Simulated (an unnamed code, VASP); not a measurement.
# Cross-check of Ge (Germanium) between VASP and the unnamed code, part 4 of 4

Aim: how closely do two programs agree when they are given the same cell, functional and k mesh? The structure shown is the end of the unnamed-code relaxation below.

VASP 6.6.1 and the unnamed code.

So far. Step 3 (VASP: single point, r2SCAN, pair 1): The run ends at a pressure of -0.52 GPa, with forces up to 1.4e-4 eV/Å.

## Step 6: VASP: single point, r2SCAN, pair 2

Level of this step: r2SCAN; plane waves and PAW (Ge_d) (VASP).

The same cell, functional, mesh and smearing now go to VASP, with its own data sets.

INCAR

```
SYSTEM = Ge
PREC = Accurate
ENCUT = 550
EDIFF = 1E-06
NELM = 120
ISMEAR = 0
SIGMA = 0.02
LREAL = .FALSE.
ALGO = Normal
METAGGA = R2SCAN
LASPH = .TRUE.
NBANDS = 20
LORBIT = 11
LWAVE = .FALSE.
LCHARG = .FALSE.
ISIF = 2
ISYM = 2
GGA_COMPAT = .FALSE.
EFERMI = MIDGAP
LMIXTAU = .TRUE.
KPAR = 2
```

POSCAR

```
Ge
1.0
    0.0000000000      2.8168269809      2.9220283667
    2.8168269809      0.0000000000      2.9220283667
    2.8168269809      2.8168269809      0.0000000000
Ge
2
Direct
    0.4999738587      0.4999738587      0.4999952445
    0.7500261413      0.7500261413      0.7500047555
```

KPOINTS

```
Points of the shifted mesh
1728
Reciprocal
 0.0416666667  0.0416666667  0.0416666667 1
 0.0416666667  0.0416666667  0.1250000000 1
 0.0416666667  0.0416666667  0.2083333333 1
 0.0416666667  0.0416666667  0.2916666667 1
 0.0416666667  0.0416666667  0.3750000000 1
 0.0416666667  0.0416666667  0.4583333333 1
 0.0416666667  0.0416666667  0.5416666667 1
 0.0416666667  0.0416666667  0.6250000000 1
 0.0416666667  0.0416666667  0.7083333333 1
 0.0416666667  0.0416666667  0.7916666667 1
 0.0416666667  0.0416666667  0.8750000000 1
 0.0416666667  0.0416666667  0.9583333333 1
 0.0416666667  0.1250000000  0.0416666667 1
 0.0416666667  0.1250000000  0.1250000000 1
 0.0416666667  0.1250000000  0.2083333333 1
 0.0416666667  0.1250000000  0.2916666667 1
 0.0416666667  0.1250000000  0.3750000000 1
 0.0416666667  0.1250000000  0.4583333333 1
 0.0416666667  0.1250000000  0.5416666667 1
 0.0416666667  0.1250000000  0.6250000000 1
 0.0416666667  0.1250000000  0.7083333333 1
 0.0416666667  0.1250000000  0.7916666667 1
 0.0416666667  0.1250000000  0.8750000000 1
 0.0416666667  0.1250000000  0.9583333333 1
 0.0416666667  0.2083333333  0.0416666667 1
 0.0416666667  0.2083333333  0.1250000000 1
 0.0416666667  0.2083333333  0.2083333333 1
 0.0416666667  0.2083333333  0.2916666667 1
 0.0416666667  0.2083333333  0.3750000000 1
 0.0416666667  0.2083333333  0.4583333333 1
 0.0416666667  0.2083333333  0.5416666667 1
 0.0416666667  0.2083333333  0.6250000000 1
 0.0416666667  0.2083333333  0.7083333333 1
 0.0416666667  0.2083333333  0.7916666667 1
 0.0416666667  0.2083333333  0.8750000000 1
 0.0416666667  0.2083333333  0.9583333333 1
 0.0416666667  0.2916666667  0.0416666667 1
 0.0416666667  0.2916666667  0.1250000000 1
 0.0416666667  0.2916666667  0.2083333333 1
 0.0416666667  0.2916666667  0.2916666667 1
 0.0416666667  0.2916666667  0.3750000000 1
 0.0416666667  0.2916666667  0.4583333333 1
 0.0416666667  0.2916666667  0.5416666667 1
 0.0416666667  0.2916666667  0.6250000000 1
 0.0416666667  0.2916666667  0.7083333333 1
 0.0416666667  0.2916666667  0.7916666667 1
 0.0416666667  0.2916666667  0.8750000000 1
 0.0416666667  0.2916666667  0.9583333333 1
 0.0416666667  0.3750000000  0.0416666667 1
 0.0416666667  0.3750000000  0.1250000000 1
 0.0416666667  0.3750000000  0.2083333333 1
 0.0416666667  0.3750000000  0.2916666667 1
 0.0416666667  0.3750000000  0.3750000000 1
 0.0416666667  0.3750000000  0.4583333333 1
 0.0416666667  0.3750000000  0.5416666667 1
 0.0416666667  0.3750000000  0.6250000000 1
 0.0416666667  0.3750000000  0.7083333333 1
 0.0416666667  0.3750000000  0.7916666667 1
 0.0416666667  0.3750000000  0.8750000000 1
 0.0416666667  0.3750000000  0.9583333333 1
 0.0416666667  0.4583333333  0.0416666667 1
 0.0416666667  0.4583333333  0.1250000000 1
 0.0416666667  0.4583333333  0.2083333333 1
 0.0416666667  0.4583333333  0.2916666667 1
 0.0416666667  0.4583333333  0.3750000000 1
 0.0416666667  0.4583333333  0.4583333333 1
 0.0416666667  0.4583333333  0.5416666667 1
 0.0416666667  0.4583333333  0.6250000000 1
 0.0416666667  0.4583333333  0.7083333333 1
 0.0416666667  0.4583333333  0.7916666667 1
 0.0416666667  0.4583333333  0.8750000000 1
 0.0416666667  0.4583333333  0.9583333333 1
 0.0416666667  0.5416666667  0.0416666667 1
 0.0416666667  0.5416666667  0.1250000000 1
 0.0416666667  0.5416666667  0.2083333333 1
 0.0416666667  0.5416666667  0.2916666667 1
 0.0416666667  0.5416666667  0.3750000000 1
 0.0416666667  0.5416666667  0.4583333333 1
 0.0416666667  0.5416666667  0.5416666667 1
 0.0416666667  0.5416666667  0.6250000000 1
 0.0416666667  0.5416666667  0.7083333333 1
 0.0416666667  0.5416666667  0.7916666667 1
 0.0416666667  0.5416666667  0.8750000000 1
 0.0416666667  0.5416666667  0.9583333333 1
 0.0416666667  0.6250000000  0.0416666667 1
 0.0416666667  0.6250000000  0.1250000000 1
 0.0416666667  0.6250000000  0.2083333333 1
 0.0416666667  0.6250000000  0.2916666667 1
 0.0416666667  0.6250000000  0.3750000000 1
 0.0416666667  0.6250000000  0.4583333333 1
 0.0416666667  0.6250000000  0.5416666667 1
 0.0416666667  0.6250000000  0.6250000000 1
 0.0416666667  0.6250000000  0.7083333333 1
 0.0416666667  0.6250000000  0.7916666667 1
 0.0416666667  0.6250000000  0.8750000000 1
 0.0416666667  0.6250000000  0.9583333333 1
 0.0416666667  0.7083333333  0.0416666667 1
 0.0416666667  0.7083333333  0.1250000000 1
 0.0416666667  0.7083333333  0.2083333333 1
 0.0416666667  0.7083333333  0.2916666667 1
 0.0416666667  0.7083333333  0.3750000000 1
 0.0416666667  0.7083333333  0.4583333333 1
 0.0416666667  0.7083333333  0.5416666667 1
 0.0416666667  0.7083333333  0.6250000000 1
 0.0416666667  0.7083333333  0.7083333333 1
 0.0416666667  0.7083333333  0.7916666667 1
 0.0416666667  0.7083333333  0.8750000000 1
 0.0416666667  0.7083333333  0.9583333333 1
 0.0416666667  0.7916666667  0.0416666667 1
 0.0416666667  0.7916666667  0.1250000000 1
 0.0416666667  0.7916666667  0.2083333333 1
 0.0416666667  0.7916666667  0.2916666667 1
[... 1390 lines left out ...]
 0.8750000000  0.4583333333  0.1250000000 1
 0.8750000000  0.4583333333  0.2083333333 1
 0.8750000000  0.4583333333  0.2916666667 1
 0.8750000000  0.4583333333  0.3750000000 1
 0.8750000000  0.4583333333  0.4583333333 1
 0.8750000000  0.4583333333  0.5416666667 1
 0.8750000000  0.4583333333  0.6250000000 1
 0.8750000000  0.4583333333  0.7083333333 1
 0.8750000000  0.4583333333  0.7916666667 1
 0.8750000000  0.4583333333  0.8750000000 1
 0.8750000000  0.4583333333  0.9583333333 1
 0.8750000000  0.5416666667  0.0416666667 1
 0.8750000000  0.5416666667  0.1250000000 1
 0.8750000000  0.5416666667  0.2083333333 1
 0.8750000000  0.5416666667  0.2916666667 1
 0.8750000000  0.5416666667  0.3750000000 1
 0.8750000000  0.5416666667  0.4583333333 1
 0.8750000000  0.5416666667  0.5416666667 1
 0.8750000000  0.5416666667  0.6250000000 1
 0.8750000000  0.5416666667  0.7083333333 1
 0.8750000000  0.5416666667  0.7916666667 1
 0.8750000000  0.5416666667  0.8750000000 1
 0.8750000000  0.5416666667  0.9583333333 1
 0.8750000000  0.6250000000  0.0416666667 1
 0.8750000000  0.6250000000  0.1250000000 1
 0.8750000000  0.6250000000  0.2083333333 1
 0.8750000000  0.6250000000  0.2916666667 1
 0.8750000000  0.6250000000  0.3750000000 1
 0.8750000000  0.6250000000  0.4583333333 1
 0.8750000000  0.6250000000  0.5416666667 1
 0.8750000000  0.6250000000  0.6250000000 1
 0.8750000000  0.6250000000  0.7083333333 1
 0.8750000000  0.6250000000  0.7916666667 1
 0.8750000000  0.6250000000  0.8750000000 1
 0.8750000000  0.6250000000  0.9583333333 1
 0.8750000000  0.7083333333  0.0416666667 1
 0.8750000000  0.7083333333  0.1250000000 1
 0.8750000000  0.7083333333  0.2083333333 1
 0.8750000000  0.7083333333  0.2916666667 1
 0.8750000000  0.7083333333  0.3750000000 1
 0.8750000000  0.7083333333  0.4583333333 1
 0.8750000000  0.7083333333  0.5416666667 1
 0.8750000000  0.7083333333  0.6250000000 1
 0.8750000000  0.7083333333  0.7083333333 1
 0.8750000000  0.7083333333  0.7916666667 1
 0.8750000000  0.7083333333  0.8750000000 1
 0.8750000000  0.7083333333  0.9583333333 1
 0.8750000000  0.7916666667  0.0416666667 1
 0.8750000000  0.7916666667  0.1250000000 1
 0.8750000000  0.7916666667  0.2083333333 1
 0.8750000000  0.7916666667  0.2916666667 1
 0.8750000000  0.7916666667  0.3750000000 1
 0.8750000000  0.7916666667  0.4583333333 1
 0.8750000000  0.7916666667  0.5416666667 1
 0.8750000000  0.7916666667  0.6250000000 1
 0.8750000000  0.7916666667  0.7083333333 1
 0.8750000000  0.7916666667  0.7916666667 1
 0.8750000000  0.7916666667  0.8750000000 1
 0.8750000000  0.7916666667  0.9583333333 1
 0.8750000000  0.8750000000  0.0416666667 1
 0.8750000000  0.8750000000  0.1250000000 1
 0.8750000000  0.8750000000  0.2083333333 1
 0.8750000000  0.8750000000  0.2916666667 1
 0.8750000000  0.8750000000  0.3750000000 1
 0.8750000000  0.8750000000  0.4583333333 1
 0.8750000000  0.8750000000  0.5416666667 1
 0.8750000000  0.8750000000  0.6250000000 1
 0.8750000000  0.8750000000  0.7083333333 1
 0.8750000000  0.8750000000  0.7916666667 1
 0.8750000000  0.8750000000  0.8750000000 1
 0.8750000000  0.8750000000  0.9583333333 1
 0.8750000000  0.9583333333  0.0416666667 1
 0.8750000000  0.9583333333  0.1250000000 1
 0.8750000000  0.9583333333  0.2083333333 1
 0.8750000000  0.9583333333  0.2916666667 1
 0.8750000000  0.9583333333  0.3750000000 1
 0.8750000000  0.9583333333  0.4583333333 1
 0.8750000000  0.9583333333  0.5416666667 1
 0.8750000000  0.9583333333  0.6250000000 1
 0.8750000000  0.9583333333  0.7083333333 1
 0.8750000000  0.9583333333  0.7916666667 1
 0.8750000000  0.9583333333  0.8750000000 1
 0.8750000000  0.9583333333  0.9583333333 1
 0.9583333333  0.0416666667  0.0416666667 1
 0.9583333333  0.0416666667  0.1250000000 1
 0.9583333333  0.0416666667  0.2083333333 1
 0.9583333333  0.0416666667  0.2916666667 1
 0.9583333333  0.0416666667  0.3750000000 1
 0.9583333333  0.0416666667  0.4583333333 1
 0.9583333333  0.0416666667  0.5416666667 1
 0.9583333333  0.0416666667  0.6250000000 1
 0.9583333333  0.0416666667  0.7083333333 1
 0.9583333333  0.0416666667  0.7916666667 1
 0.9583333333  0.0416666667  0.8750000000 1
 0.9583333333  0.0416666667  0.9583333333 1
 0.9583333333  0.1250000000  0.0416666667 1
 0.9583333333  0.1250000000  0.1250000000 1
 0.9583333333  0.1250000000  0.2083333333 1
 0.9583333333  0.1250000000  0.2916666667 1
 0.9583333333  0.1250000000  0.3750000000 1
 0.9583333333  0.1250000000  0.4583333333 1
 0.9583333333  0.1250000000  0.5416666667 1
 0.9583333333  0.1250000000  0.6250000000 1
 0.9583333333  0.1250000000  0.7083333333 1
 0.9583333333  0.1250000000  0.7916666667 1
 0.9583333333  0.1250000000  0.8750000000 1
 0.9583333333  0.1250000000  0.9583333333 1
 0.9583333333  0.2083333333  0.0416666667 1
 0.9583333333  0.2083333333  0.1250000000 1
 0.9583333333  0.2083333333  0.2083333333 1
 0.9583333333  0.2083333333  0.2916666667 1
 0.9583333333  0.2083333333  0.3750000000 1
 0.9583333333  0.2083333333  0.4583333333 1
 0.9583333333  0.2083333333  0.5416666667 1
 0.9583333333  0.2083333333  0.6250000000 1
 0.9583333333  0.2083333333  0.7083333333 1
 0.9583333333  0.2083333333  0.7916666667 1
 0.9583333333  0.2083333333  0.8750000000 1
 0.9583333333  0.2083333333  0.9583333333 1
 0.9583333333  0.2916666667  0.0416666667 1
 0.9583333333  0.2916666667  0.1250000000 1
 0.9583333333  0.2916666667  0.2083333333 1
 0.9583333333  0.2916666667  0.2916666667 1
 0.9583333333  0.2916666667  0.3750000000 1
 0.9583333333  0.2916666667  0.4583333333 1
 0.9583333333  0.2916666667  0.5416666667 1
 0.9583333333  0.2916666667  0.6250000000 1
 0.9583333333  0.2916666667  0.7083333333 1
 0.9583333333  0.2916666667  0.7916666667 1
 0.9583333333  0.2916666667  0.8750000000 1
 0.9583333333  0.2916666667  0.9583333333 1
 0.9583333333  0.3750000000  0.0416666667 1
 0.9583333333  0.3750000000  0.1250000000 1
 0.9583333333  0.3750000000  0.2083333333 1
 0.9583333333  0.3750000000  0.2916666667 1
 0.9583333333  0.3750000000  0.3750000000 1
 0.9583333333  0.3750000000  0.4583333333 1
 0.9583333333  0.3750000000  0.5416666667 1
 0.9583333333  0.3750000000  0.6250000000 1
 0.9583333333  0.3750000000  0.7083333333 1
 0.9583333333  0.3750000000  0.7916666667 1
 0.9583333333  0.3750000000  0.8750000000 1
 0.9583333333  0.3750000000  0.9583333333 1
 0.9583333333  0.4583333333  0.0416666667 1
 0.9583333333  0.4583333333  0.1250000000 1
 0.9583333333  0.4583333333  0.2083333333 1
 0.9583333333  0.4583333333  0.2916666667 1
 0.9583333333  0.4583333333  0.3750000000 1
 0.9583333333  0.4583333333  0.4583333333 1
 0.9583333333  0.4583333333  0.5416666667 1
 0.9583333333  0.4583333333  0.6250000000 1
 0.9583333333  0.4583333333  0.7083333333 1
 0.9583333333  0.4583333333  0.7916666667 1
 0.9583333333  0.4583333333  0.8750000000 1
 0.9583333333  0.4583333333  0.9583333333 1
 0.9583333333  0.5416666667  0.0416666667 1
 0.9583333333  0.5416666667  0.1250000000 1
 0.9583333333  0.5416666667  0.2083333333 1
 0.9583333333  0.5416666667  0.2916666667 1
 0.9583333333  0.5416666667  0.3750000000 1
 0.9583333333  0.5416666667  0.4583333333 1
 0.9583333333  0.5416666667  0.5416666667 1
 0.9583333333  0.5416666667  0.6250000000 1
 0.9583333333  0.5416666667  0.7083333333 1
 0.9583333333  0.5416666667  0.7916666667 1
 0.9583333333  0.5416666667  0.8750000000 1
 0.9583333333  0.5416666667  0.9583333333 1
 0.9583333333  0.6250000000  0.0416666667 1
 0.9583333333  0.6250000000  0.1250000000 1
 0.9583333333  0.6250000000  0.2083333333 1
 0.9583333333  0.6250000000  0.2916666667 1
 0.9583333333  0.6250000000  0.3750000000 1
 0.9583333333  0.6250000000  0.4583333333 1
 0.9583333333  0.6250000000  0.5416666667 1
 0.9583333333  0.6250000000  0.6250000000 1
 0.9583333333  0.6250000000  0.7083333333 1
 0.9583333333  0.6250000000  0.7916666667 1
 0.9583333333  0.6250000000  0.8750000000 1
 0.9583333333  0.6250000000  0.9583333333 1
 0.9583333333  0.7083333333  0.0416666667 1
 0.9583333333  0.7083333333  0.1250000000 1
 0.9583333333  0.7083333333  0.2083333333 1
 0.9583333333  0.7083333333  0.2916666667 1
 0.9583333333  0.7083333333  0.3750000000 1
 0.9583333333  0.7083333333  0.4583333333 1
 0.9583333333  0.7083333333  0.5416666667 1
 0.9583333333  0.7083333333  0.6250000000 1
 0.9583333333  0.7083333333  0.7083333333 1
 0.9583333333  0.7083333333  0.7916666667 1
 0.9583333333  0.7083333333  0.8750000000 1
 0.9583333333  0.7083333333  0.9583333333 1
 0.9583333333  0.7916666667  0.0416666667 1
 0.9583333333  0.7916666667  0.1250000000 1
 0.9583333333  0.7916666667  0.2083333333 1
 0.9583333333  0.7916666667  0.2916666667 1
 0.9583333333  0.7916666667  0.3750000000 1
 0.9583333333  0.7916666667  0.4583333333 1
 0.9583333333  0.7916666667  0.5416666667 1
 0.9583333333  0.7916666667  0.6250000000 1
 0.9583333333  0.7916666667  0.7083333333 1
 0.9583333333  0.7916666667  0.7916666667 1
 0.9583333333  0.7916666667  0.8750000000 1
 0.9583333333  0.7916666667  0.9583333333 1
 0.9583333333  0.8750000000  0.0416666667 1
 0.9583333333  0.8750000000  0.1250000000 1
 0.9583333333  0.8750000000  0.2083333333 1
 0.9583333333  0.8750000000  0.2916666667 1
 0.9583333333  0.8750000000  0.3750000000 1
 0.9583333333  0.8750000000  0.4583333333 1
 0.9583333333  0.8750000000  0.5416666667 1
 0.9583333333  0.8750000000  0.6250000000 1
 0.9583333333  0.8750000000  0.7083333333 1
 0.9583333333  0.8750000000  0.7916666667 1
 0.9583333333  0.8750000000  0.8750000000 1
 0.9583333333  0.8750000000  0.9583333333 1
 0.9583333333  0.9583333333  0.0416666667 1
 0.9583333333  0.9583333333  0.1250000000 1
 0.9583333333  0.9583333333  0.2083333333 1
 0.9583333333  0.9583333333  0.2916666667 1
 0.9583333333  0.9583333333  0.3750000000 1
 0.9583333333  0.9583333333  0.4583333333 1
 0.9583333333  0.9583333333  0.5416666667 1
 0.9583333333  0.9583333333  0.6250000000 1
 0.9583333333  0.9583333333  0.7083333333 1
 0.9583333333  0.9583333333  0.7916666667 1
 0.9583333333  0.9583333333  0.8750000000 1
 0.9583333333  0.9583333333  0.9583333333 1
```

The projector-augmented-wave data sets are Ge_d (PBE family, release 64).

Run with:

```console
$ mpirun -np 2 vasp_std
```

Numbers of over 12 decimals in the logs are rounded to 6 here.

The program printed:

```text
[banner, memory and clock lines left out]
running    2 mpi-ranks, on    1 nodes
[...]
[... a notice as in an earlier step ...]

 LDA part: xc-table for (None), standard interpolation
 POSCAR, INCAR and KPOINTS ok, starting setup
[...]
entering main loop
       N       E                     dE             d eps       ncg     rms          rms(c)
DAV:   1     0.173191499126E+03    0.17319E+03   -0.15799E+04 74148   0.403E+03
DAV:   2    -0.287244389396E+01   -0.17606E+03   -0.17139E+03 69248   0.631E+02
DAV:   3    -0.295224854015E+02   -0.26650E+02   -0.26446E+02 77788   0.153E+02
DAV:   4    -0.304160765314E+02   -0.89359E+00   -0.89292E+00 78240   0.327E+01
[...]
DAV:  15    -0.277334024605E+02   -0.76458E-04   -0.32867E-05 69776   0.761E-02    0.420E-03
DAV:  16    -0.277334034716E+02   -0.10111E-05   -0.99023E-07 63080   0.983E-03    0.352E-03
DAV:  17    -0.277334040979E+02   -0.62629E-06   -0.43942E-07 46948   0.623E-03
   1 F= -.27733404E+02 E0= -.27733404E+02  d E =-.513872E-28
```

OUTCAR, selected parts (step 6):

```text
  Total        0.0616090      0.0616090     -0.8398431     -0.0011887     -0.0011824     -0.0011823
  in kB        2.1287286      2.1287286    -29.0184325     -0.0410733     -0.0408550     -0.0408525
  external PRESSURE =      -8.2536584 kB  Pullay stress =       0.0000000 kB

 POSITION                                       TOTAL-FORCE (eV/Angst)
 -----------------------------------------------------------------------------------
      2.81674      2.81674      2.92188        -0.001799     -0.001799      0.000247
      4.22533      4.22533      4.38320         0.001799      0.001799     -0.000247
 -----------------------------------------------------------------------------------
    total drift:                                0.000000      0.000000      0.000000

  FREE ENERGIE OF THE ION-ELECTRON SYSTEM (eV)
  ---------------------------------------------------
  free  energy   TOTEN  =       -27.7334040979 eV

  energy  without entropy=      -27.7334040979  energy(sigma->0) =      -27.73340410

[... 1 part as in an earlier step ...]

[... 2 further parts left out ...]
[key lines of the parts left out:]
E-fermi :   4.7745
```

The run ends at a pressure of -0.83 GPa, with forces up to 0.0026 eV/Å.

## Step 7: Comparison

The two programs side by side:

```csv
quantity,unnamed code,VASP,difference
pressure (GPa),-1.05,-0.83,-0.23
gap on the k mesh (eV),0.316,0.295,+0.021
```

A gap on the mesh is an upper bound, since the band edges may lie between its points.

## Step 8: Results

- difference in gap on the k mesh (single point, r2SCAN, pair 1): 0.021 eV
- difference in gap on the k mesh (single point, r2SCAN, pair 2): 0.021 eV

**Reading.** The difference in gap on the k mesh is 0.021 eV (single point, r2SCAN, pair 1), within the 0.08 eV picked in this series as the mark of a large difference. Such differences can come from data sets, numerical settings and the points named under the comparisons, not from the functional's error against experiment.

[Lines on the potential files, build, host, timing and source positions are cut from VASP's logs without a mark.]

[Logs are printed without paths, hosts, clocks, repeated set-up lines and the standing remarks that a program may print on its own settings, such as how far it seeks lower states.]

[Hosts, paths, dates, database ids (printed as entryN), source tags and the programs' standing remarks are cut or masked in the printed files.]

[VASP runs that did not converge can be left out without a line of their own.]
